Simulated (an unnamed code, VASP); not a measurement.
## CdO (Monteponite): VASP beside the unnamed code

One calculation is typed for both programs; each brings its own data sets and cutoff. How far apart do they land? The cell is taken from a series of VASP runs on this material, whose earlier steps may have relaxed, scaled or displaced it; both programs get it as it stands.

Program: the unnamed code. Level of theory: plane waves, with VASP 6.6.1 beside it; zone-centre phonons at LDA and zone-centre phonons at PBEsol with D3(BJ). Results are calculated unless marked as measured.

### 1. Starting point

The structure is cubic, space group Fm-3m (No. 225). The conventional cell has a = 4.654 Å, b = 4.654 Å, c = 4.654 Å, α = 90.00°, β = 90.00°, γ = 90.00°. Nearest to Cd lie 6 O at 2.33 Å. O has 6 Cd at 2.33 Å nearest. Farther neighbours and most contacts between anions are not listed.

Structure file:

```cif
data_structure
_symmetry_space_group_name_H-M 'Fm-3m'
_symmetry_Int_Tables_number 225
_cell_length_a 4.6545
_cell_length_b 4.6545
_cell_length_c 4.6545
_cell_angle_alpha 90.000
_cell_angle_beta 90.000
_cell_angle_gamma 90.000
_cell_volume 100.83
loop_
_atom_site_label
_atom_site_type_symbol
_atom_site_symmetry_multiplicity
_atom_site_Wyckoff_symbol
_atom_site_fract_x
_atom_site_fract_y
_atom_site_fract_z
_atom_site_occupancy
Cd1 Cd 4 a 0.00000 0.00000 0.00000 1
O1 O 4 b 0.50000 0.00000 0.00000 1
```

### 2. The unnamed code: zone-centre phonons, LDA

The unnamed code runs on its default PAW (the set named soft_2) files.

Second derivatives magnify differences that forces hide, and they need a tight electronic threshold.

input.yaml

```yaml
crystal:
  lattice:
    - [0.0, 2.3272327537, 2.3272327537]
    - [2.3272327537, 0.0, 2.3272327537]
    - [2.3272327537, 2.3272327537, 0.0]
  atoms:
    - { symbol: Cd, position: [0.0, 0.0, 0.0] }
    - { symbol: O, position: [0.5, 0.5, 0.5] }
hamiltonian:
  xc: lda
  pseudopotentials: { kind: paw }
kpoints:
  mp_grid: { grid: [12, 12, 12] }
scf:
  occupations: { method: gaussian, width: 0.05 }
phonons:
  method: dfpt
  qpoints: [[0, 0, 0]]
```

Started as:

```bash
$ dft run input.yaml --threads 4 --pin off --max-ram 9216MiB --backend cpu --events-out ev --progress --plain --runs-dir out
```

Numbers of over 12 decimals in the logs are rounded to 6 here.

What it wrote:

```text
Engine: dft, aarch64-unknown-linux-gnu
Pseudopotentials: kind: paw
Pseudopotential: Cd, paw, valence charge 20, recommended cutoff 420 eV (normal), Cd.paw
Pseudopotential: O, paw, valence charge 6, recommended cutoff 420 eV (normal), O.paw
Functional definition: SPW92
  exchange = slater_x
  correlation = pw_c
Crystal: 2 atoms, lattice volume = 25.209 Å³
Basis set: ecut = 420 eV, 531 PW (Γ), exchange–correlation on 48×48×48 points (8 copies of the dense FFT grid, shifted against one another)
Bands: 17, of which v1, the nominal top of the filled ones, is band 13 counted from 1 (12 counted from 0)
Symmetry: 48 space group operations
k-points: 163 of 1728 (irreducible under 8 space group operations, time reversal used)
Non-local potential: Cd, projectors of the file, l = 0: 3, l = 1: 2, l = 2: 2, l = 3: 1
Non-local potential: O, projectors of the file, l = 0: 2, l = 1: 2, l = 2: 1
PAW form: soft (Blöchl's): semilocal exchange-correlation on the pseudo side does not see the compensation charge
PAW frozen core: Cd, regenerated for the run's functional, and the local potential with it (the file was generated under x = pbe(κ = 0.804, μ = 0.219515), c = pbe(β = 0.066725))
PAW frozen core: O, regenerated for the run's functional, and the local potential with it (the file was generated under x = pbe(κ = 0.804, μ = 0.219515), c = pbe(β = 0.066725))
PAW one-centre angular grid: Cd, 590 points (default); XC on 64 Gauss nodes
PAW one-centre angular grid: O, 110 points (default); XC on 64 Gauss nodes
Initial density: superposition of atomic densities (neutral atoms: chi_scale 0, normalization atom), corrected by the library's trained network
Initial wavefunctions: pseudopotential atomic-orbital guess
Functional: x = slater, c = lda
SCF iter   1: F=—  HF=-8672.758190 eV  |F-HF|=—  |Δ(HF+E_count)|=         —  Δρ=1.91e-2  dr2=7.90e-2  ethr=1.77e-3  ⟨swp⟩=5.1  Hψ=12429  notcnv=0
preconditioner: auto → none  [insulator: Δε(μ)=0.197 eV  Ē_g=15.328 eV  σ=0.050 eV  W_gap=0.91  n_scr=14 (ndim 8)  ℏωp=31.4 eV  f_vac=0.000  D(μ)=0.07/eV (n_scr^D=0)  ε∞_Penn≈5.2]
SCF iter   2: F=—  HF=-8672.738290 eV  |F-HF|=—  |Δ(HF+E_count)|=   1.99e-2  Δρ=6.16e-3  dr2=9.85e-3  ethr=3.04e-4  ⟨swp⟩=3.0  Hψ=5894  notcnv=0
SCF iter   3: F=—  HF=-8672.735995 eV  |F-HF|=—  |Δ(HF+E_count)|=   2.30e-3  Δρ=1.73e-3  dr2=5.39e-4  ethr=3.79e-5  ⟨swp⟩=2.0  Hψ=3557  notcnv=0
SCF iter   4: F=—  HF=-8672.735813 eV  |F-HF|=—  |Δ(HF+E_count)|=   1.81e-4  Δρ=4.13e-4  dr2=1.50e-5  ethr=2.07e-6  ⟨swp⟩=2.9  Hψ=5339  notcnv=0
SCF iter   5: F=—  HF=-8672.735794 eV  |F-HF|=—  |Δ(HF+E_count)|=   1.93e-5  Δρ=2.02e-5  dr2=4.88e-8  ethr=5.79e-8  ⟨swp⟩=2.0  Hψ=3122  notcnv=0
SCF iter   6: F=—  HF=-8672.735823 eV  |F-HF|=—  |Δ(HF+E_count)|=   2.86e-5  Δρ=4.16e-6  dr2=2.47e-9  ethr=1.88e-10  ⟨swp⟩=2.1  Hψ=4111  notcnv=0
SCF iter   7: F=-8672.735823 eV  HF=-8672.735823 eV  |F-HF|=1.82e-12  |Δ(HF+E_count)|=  1.64e-11  Δρ=2.92e-7  dr2=8.68e-12  ethr=1.00e-12  ⟨swp⟩=3.7  Hψ=12872  notcnv=0
SCF 1 converged in 7 iterations: F = -8672.735823 eV  dr2 = 8.68e-12
  greatest PAW one-centre occupation: 1.000 electrons in one spin orbital (limit 2), on the Cd atom at site 0 (counted from 0), in its partial waves of l = 0
DFPT response loops at Γ: preconditioner auto → Kerker (q_TF=auto, 2.742 Å⁻¹) (partly filled bands, converged f_vac=0.000); β = 1.00, the filter's whole step (`scf.mixing.beta` (0.50) is not read by the response loops under this deck's `scf.mixing.preconditioner`; to damp them name `kerker` or `kerker_dos`, under which they read `scf.mixing.beta`, and type it under 1.00, their step now; both keys bind the ground state too); Broyden in place of MSR1
SCF converged after 7 iterations
Free energy (F): -8672.735823 eV
Harris-Foulkes:  -8672.735823 eV  (|F-HF|=1.82e-12)
Internal energy: -8672.735739 eV  (E = F + TS)
E sigma→0 (E₀):  -8672.735781 eV
Entropy (-TS):   -0.000084 eV (-0.042 meV/atom)
Fermi energy:    12.930295 eV
--- Per-component energies (eV) ---
  E_band       = -346.534825
  E_kinetic    = 679.261621
  E_local      = -2986.964050  (includes V_loc(G=0)·N_el)
  E_nonlocal   = 93.103077
  E_hartree    = 1381.652792
  E_xc         = -247.795948
  E_vxc        = -314.336515  (∫ρ·V_xc dr)
  E_paw        = -4096.118960  (= ΣΔE_a)
  E_vpaw       = -580.907062  (= ΣTr[D̂ρ^β])
  E_aug_tail   = 0.002460  (compensation charges beyond the density's cutoff)
  E_ewald      = -3496.740220
  E_core_change = 0.863490  (= ΣΔE_core)
  E_smearing   = -0.000084  (= −TS)
  E_closure    = 0.000000  (closes the sum)
  Σ components = -8672.735823   (vs F -8672.735823, Δ=0.00e0)
--- Band table (eV; the first three rows and the last of 163) ---
  k-point 0: bands = [... 9 lower, 6.4808, 11.3582, 11.3582, 11.3582, 12.4198, 27.2385, 29.9710, 29.9710]
  k-point 1: bands = [... 9 lower, 6.4224, 10.6703, 11.4713, 11.4713, 13.2103, 26.5616, 29.1902, 29.3239]
  k-point 2: bands = [... 9 lower, 6.3854, 9.8296, 11.7675, 11.7675, 14.3696, 24.8363, 28.0379, 28.0379]
  k-point 162: bands = [... 9 lower, 7.1704, 9.6981, 9.6981, 10.8913, 18.8425, 21.7335, 21.7335, 23.6166]
--- Phonons (Γ-DFPT): 2 representative perturbations + reference, on 163 of 1728 k-points (Σ response iterations 7) ---
  k mesh reduced under 8 symmetry operations, with k and −k counted as one. Each operation leaves every solved perturbation unchanged. A smaller set is not used because it would not reduce the number of displacements times k-points to solve
  ASR residual: 2.133e-4 → 0.000e0 eV/Å²; symmetrization residual: 2.481e-6 eV/Å²
  ASR residual per site (eV/Å²): 1.45e-5 2.13e-4
  Γ frequencies (cm⁻¹): 0.00 0.00 0.00 256.31 256.31 256.31
  non-analytic LO–TO correction: not included (Born effective charges unavailable; polar crystals: no LO–TO splitting at Γ)
--- Phonons (arbitrary-q DFPT): 1 explicit q-point ---
  q = [0, 0, 0] (of the zone-centre solve; hermiticity 1.47e-6, symmetrization 1.06e-12): -0.00 -0.00 0.00 256.31 256.31 256.31
  sum rule: each row above includes the acoustic sum rule's correction from the zone centre's row sums; it moved no ω² by more than (1.90 cm⁻¹)²
```

Run time: 5.6 s. Hardware: 4 threads of Arm Neoverse V1, shared host; peak memory 0.47 GiB; 20 s of CPU time.

### 3. VASP: zone-centre phonons, LDA

The same cell, functional (in two slightly different forms), mesh and smearing now go to VASP, with its own data sets and cutoff.

Lines of VASP's logs that name or quote its potential files are left out.

INCAR

```
SYSTEM = CdO
PREC = Accurate
ENCUT = 520
EDIFF = 1E-08
NELM = 100
ISMEAR = 0
SIGMA = 0.05
LREAL = .FALSE.
ALGO = Normal
GGA = CA
NBANDS = 15
LORBIT = 11
LWAVE = .FALSE.
LCHARG = .FALSE.
KPAR = 4
IBRION = 8
ISIF = 2
```

POSCAR

```
CdO
1.0
    0.0000000000      2.3272327537      2.3272327537
    2.3272327537      0.0000000000      2.3272327537
    2.3272327537      2.3272327537      0.0000000000
Cd O
1 1
Direct
    0.0000000000      0.0000000000      0.0000000000
    0.5000000000      0.5000000000      0.5000000000
```

KPOINTS

```
Automatic mesh
0
Gamma
12 12 12
0 0 0
```

The projector-augmented-wave data sets are Cd and O (LDA family, release 64).

Started as:

```bash
$ mpirun -np 4 vasp_std
```

What it wrote:

```text
[banner, memory and clock lines left out]
running    4 mpi-ranks, on    1 nodes
 distrk:  each k-point on    1 cores,    4 groups
 distr:  one band on    1 cores,    1 groups

 POSCAR found type information on POSCAR CdO
 POSCAR found :  2 types and       2 ions
 LDA part: xc-table for (Slater(with rela. corr.)+CA(PZ))
 , standard interpolation
 POSCAR, INCAR and KPOINTS ok, starting setup
 FFT: planning ... GRIDC
 FFT: planning ... GRID_SOFT
 FFT: planning ... GRID
 WAVECAR not read
 entering main loop
       N       E                     dE             d eps       ncg     rms          rms(c)
DAV:   1     0.118117621345E+03    0.11812E+03   -0.10605E+04  2264   0.125E+03
DAV:   2    -0.740443909444E+01   -0.12552E+03   -0.11558E+03  2377   0.305E+02
DAV:   3    -0.110144889145E+02   -0.36100E+01   -0.36018E+01  2615   0.580E+01
DAV:   4    -0.110237349614E+02   -0.92460E-02   -0.92459E-02  2636   0.285E+00
DAV:   5    -0.110237605965E+02   -0.25635E-04   -0.25635E-04  2685   0.138E-01    0.109E+01
DAV:   6    -0.942152089581E+01    0.16022E+01   -0.46180E+00  2943   0.390E+01    0.977E+00
DAV:   7    -0.937183112574E+01    0.49690E-01   -0.66670E-01  2258   0.843E+00    0.514E+00
DAV:   8    -0.934464633818E+01    0.27185E-01   -0.12257E-01  2230   0.306E+00    0.704E-01
DAV:   9    -0.934035934619E+01    0.42870E-02   -0.86722E-03  2694   0.104E+00    0.124E-01
DAV:  10    -0.934034036509E+01    0.18981E-04   -0.84591E-04  2293   0.297E-01    0.484E-02
DAV:  11    -0.934034244580E+01   -0.20807E-05   -0.53767E-05  2622   0.872E-02    0.196E-02
DAV:  12    -0.934033979858E+01    0.26472E-05   -0.76524E-06  2408   0.346E-02    0.328E-03
DAV:  13    -0.934033980656E+01   -0.79708E-08   -0.48932E-07  2510   0.625E-03    0.128E-03
DAV:  14    -0.934033980434E+01    0.22121E-08   -0.15262E-08  1913   0.166E-03
   1 F= -.93403398E+01 E0= -.93402974E+01  d E =-.848086E-04
 Linear response reoptimize wavefunctions to high precision
DAV:   1    -0.934033980309E+01    0.12521E-08   -0.80221E-10  1598   0.285E-04
DAV:   2    -0.934033980307E+01    0.22737E-10   -0.48227E-11  1388   0.664E-05
 Linear response DOF=           2
 Linear response progress:
  Degree of freedom:   1/  2
       N       E                     dE             d eps       ncg     rms          rms(c)
RMM:   1    -0.428046149731E+00   -0.42805E+00   -0.19184E-01  7439   0.347E+00
RMM:   2    -0.426490757050E+00    0.15554E-02   -0.34713E-03  7418   0.451E-01    0.100E-01
RMM:   3    -0.425923757069E+00    0.56700E-03   -0.11411E-04  8219   0.780E-02    0.506E-02
RMM:   4    -0.425416752106E+00    0.50700E-03   -0.67838E-05  8159   0.601E-02    0.108E-02
RMM:   5    -0.425340739622E+00    0.76012E-04   -0.75642E-07  7571   0.757E-03    0.284E-03
RMM:   6    -0.425349093744E+00   -0.83541E-05   -0.74875E-08  8065   0.204E-03    0.689E-04
RMM:   7    -0.425354211563E+00   -0.51178E-05   -0.27958E-09  8390   0.418E-04    0.109E-04
RMM:   8    -0.425354387475E+00   -0.17591E-06   -0.26930E-09  8375   0.128E-04    0.510E-05
RMM:   9    -0.425354327038E+00    0.60437E-07   -0.21223E-09  8508   0.646E-05    0.248E-05
RMM:  10    -0.425354211778E+00    0.11526E-06   -0.22397E-09  8318   0.638E-05    0.755E-06
RMM:  11    -0.425354223300E+00   -0.11522E-07   -0.13533E-09  8195   0.433E-05    0.964E-07
RMM:  12    -0.425354224276E+00   -0.97633E-09    0.86356E-09  6607   0.371E-05    0.935E-08
 first order change of Fermi-energy  -0.52621E-03
 force on displaced ion       1 direction 1 :  -3.908   0.000   0.000
 Linear response progress:
  Degree of freedom:   2/  2
       N       E                     dE             d eps       ncg     rms          rms(c)
RMM:   1    -0.352751787414E+00   -0.35275E+00    0.33912E-01  9511   0.360E+00
RMM:   2    -0.351050644505E+00    0.17011E-02   -0.20940E-03  7385   0.422E-01    0.943E-02
RMM:   3    -0.351880150837E+00   -0.82951E-03   -0.18865E-04  7258   0.949E-02    0.511E-02
RMM:   4    -0.352944913970E+00   -0.10648E-02   -0.16869E-04  7245   0.891E-02    0.126E-02
RMM:   5    -0.352934933125E+00    0.99808E-05   -0.41014E-06  8050   0.173E-02    0.208E-03
RMM:   6    -0.352935136175E+00   -0.20305E-06   -0.18221E-08  8082   0.119E-03    0.139E-03
RMM:   7    -0.352934086127E+00    0.10500E-05   -0.30996E-09  7818   0.503E-04    0.109E-04
RMM:   8    -0.352933931746E+00    0.15438E-06    0.29141E-09  8127   0.112E-04    0.417E-05
RMM:   9    -0.352933646056E+00    0.28569E-06    0.24980E-09  8065   0.684E-05    0.137E-05
RMM:  10    -0.352933553675E+00    0.92381E-07    0.26163E-09  7638   0.282E-05    0.387E-06
RMM:  11    -0.352933559745E+00   -0.60700E-08    0.26440E-09  6595   0.202E-05    0.535E-07
 first order change of Fermi-energy   0.20357E-02
 force on displaced ion       2 direction 1 :  -3.846   0.000   0.000
 Linear response finished
```

OUTCAR, selected parts (step 3):

```text
ion  position               nearest neighbor table
   1  0.000  0.000  0.000-   2 2.33   2 2.33   2 2.33   2 2.33   2 2.33   2 2.33
   2  0.500  0.500  0.500-   1 2.33   1 2.33   1 2.33   1 2.33   1 2.33   1 2.33

  LATTYP: Found a face centered cubic cell.
 ALAT       =     4.6544655074

 Subroutine GETGRP returns: Found 48 space group operations
 (whereof 48 operations were pure point group operations)

The static configuration has the point symmetry O_h .

 Found     72 irreducible k-points:

   k-points           NKPTS =     72   k-points in BZ     NKDIM =     72   number of bands    NBANDS=     15

   dimension x,y,z NGX =    24 NGY =   24 NGZ =   24
   dimension x,y,z NGXF=    48 NGYF=   48 NGZF=   48

   ENCUT  =  520.0 eV  38.22 Ry    6.18 a.u.   6.12  6.12  6.12*2*pi/ulx,y,z

   NELECT =      18.0000    total number of electrons

 k-points in reciprocal lattice and weights: Automatic mesh
   0.00000000  0.00000000  0.00000000       0.001
   0.08333333  0.00000000  0.00000000       0.005
   0.16666667  0.00000000  0.00000000       0.005
   0.25000000  0.00000000  0.00000000       0.005
   0.33333333  0.00000000  0.00000000       0.005
   0.41666667  0.00000000  0.00000000       0.005
   0.50000000  0.00000000  0.00000000       0.002
   0.08333333  0.08333333  0.00000000       0.003
   0.16666667  0.08333333  0.00000000       0.014
[...]
-0.33333333  0.50000000  0.16666667       0.007
  -0.25000000  0.50000000  0.25000000       0.003

 average (electrostatic) potential at core
       1 -38.2299       2 -72.9161

  Total        0.0014975      0.0014975      0.0014975     -0.0000000      0.0000000      0.0000000
  in kB        0.0951764      0.0951764      0.0951764     -0.0000000      0.0000000      0.0000000
  external PRESSURE =       0.0951764 kB  Pullay stress =       0.0000000 kB

  energy-cutoff  :      520.00
  volume of cell :       25.21
      direct lattice vectors                 reciprocal lattice vectors
     0.000000000  2.327232754  2.327232754    -0.214847440  0.214847440  0.214847440
     2.327232754  0.000000000  2.327232754     0.214847440 -0.214847440  0.214847440
     2.327232754  2.327232754  0.000000000     0.214847440  0.214847440 -0.214847440

 POSITION                                       TOTAL-FORCE (eV/Angst)
 -----------------------------------------------------------------------------------
      0.00000      0.00000      0.00000         0.000000     -0.000000      0.000000
      2.32723      2.32723      2.32723        -0.000000      0.000000     -0.000000
 -----------------------------------------------------------------------------------
    total drift:                                0.000000     -0.000000     -0.000000

 Eigenvectors and eigenvalues of the dynamical matrix
 ----------------------------------------------------

   1 f  =    8.200591 THz    51.525831 2PiTHz  273.542263 cm-1    33.914903 meV
             X         Y         Z           dx          dy          dz
      0.000000  0.000000  0.000000     0.000000    0.355451    0.000000
      2.327233  2.327233  2.327233     0.000000   -0.934695    0.000000

   2 f  =    8.200591 THz    51.525831 2PiTHz  273.542263 cm-1    33.914903 meV
             X         Y         Z           dx          dy          dz
      0.000000  0.000000  0.000000    -0.355451    0.000000    0.000000
      2.327233  2.327233  2.327233     0.934695    0.000000    0.000000

   3 f  =    8.200591 THz    51.525831 2PiTHz  273.542263 cm-1    33.914903 meV
             X         Y         Z           dx          dy          dz
      0.000000  0.000000  0.000000     0.000000    0.000000   -0.355451
      2.327233  2.327233  2.327233     0.000000    0.000000    0.934695

   4 f/i=    0.021602 THz     0.135730 2PiTHz    0.720569 cm-1     0.089339 meV
             X         Y         Z           dx          dy          dz
      0.000000  0.000000  0.000000     0.000000   -0.934695    0.000000
      2.327233  2.327233  2.327233     0.000000   -0.355451    0.000000

   5 f/i=    0.021602 THz     0.135730 2PiTHz    0.720569 cm-1     0.089339 meV
             X         Y         Z           dx          dy          dz
      0.000000  0.000000  0.000000     0.934695    0.000000    0.000000
      2.327233  2.327233  2.327233     0.355451    0.000000    0.000000

   6 f/i=    0.021602 THz     0.135730 2PiTHz    0.720569 cm-1     0.089339 meV
             X         Y         Z           dx          dy          dz
      0.000000  0.000000  0.000000     0.000000    0.000000    0.934695
      2.327233  2.327233  2.327233     0.000000    0.000000    0.355451

 ELASTIC MODULI CONTR FROM IONIC RELAXATION (kBar)
 Direction    XX          YY          ZZ          XY          YZ          ZX
 --------------------------------------------------------------------------------
 XX           0.0000      0.0000      0.0000      0.0000      0.0000      0.0000
 YY           0.0000      0.0000      0.0000      0.0000      0.0000      0.0000
 ZZ           0.0000      0.0000      0.0000      0.0000      0.0000      0.0000
 XY           0.0000      0.0000      0.0000      0.0000      0.0000      0.0000
 YZ           0.0000      0.0000      0.0000      0.0000      0.0000      0.0000
 ZX           0.0000      0.0000      0.0000      0.0000      0.0000      0.0000
 --------------------------------------------------------------------------------
```

### 4. Differences

Known differences besides the potentials themselves: the two LDA forms differ slightly; the data sets hold 26 valence electrons in the unnamed code (default PAW (the set named soft_2) files) and 18 in VASP; the cutoff is 420 eV in the unnamed code and 520 eV in VASP; VASP's log shows a relativistic correction to its local exchange, the unnamed code's none. Total energies have different zeros and are not compared.

The two programs side by side:

```tsv
quantity	unnamed code	VASP	difference
optical mode 1 to 3 (cm⁻¹)	256.3	273.5	-6.30 %
```

Modes are paired by rising frequency and degeneracy, not by their patterns, so a pair may still set unlike modes beside each other.

### 5. What the set-up changes

Further runs change the set-up of one program: the unnamed code's method, potentials or start, or VASP's data sets, cutoff or form of LDA. The table gives the unnamed code less VASP for each quantity, since a change that brings one quantity closer may part another.

```tsv
run	optical mode 1 to 3 (%)
as above	-6.3
cores kept as stored	-6.2
The unnamed code's all-electron LAPW method	-5.9
The unnamed code's larger PAW set (cutoff 900 eV)	-5.8
norm-conserving potentials (cutoff 1388 eV)	-5.7
```

Wall times of the further runs, in the table's order: the unnamed code 5.5 s, the unnamed code 33 s, the unnamed code 14 s and the unnamed code 25 s, on 4 threads of Arm Neoverse V1, shared host.

[end of part 1 of 2]

[Lines on the potential files, build, host, timing and source positions are cut from VASP's logs without a mark.]

[Logs are printed without paths, hosts, clocks, repeated set-up lines and the standing remarks that a program may print on its own settings, such as how far it seeks lower states.]

[Hosts, paths, dates, database ids (printed as entryN), source tags and the programs' standing remarks are cut or masked in the printed files.]
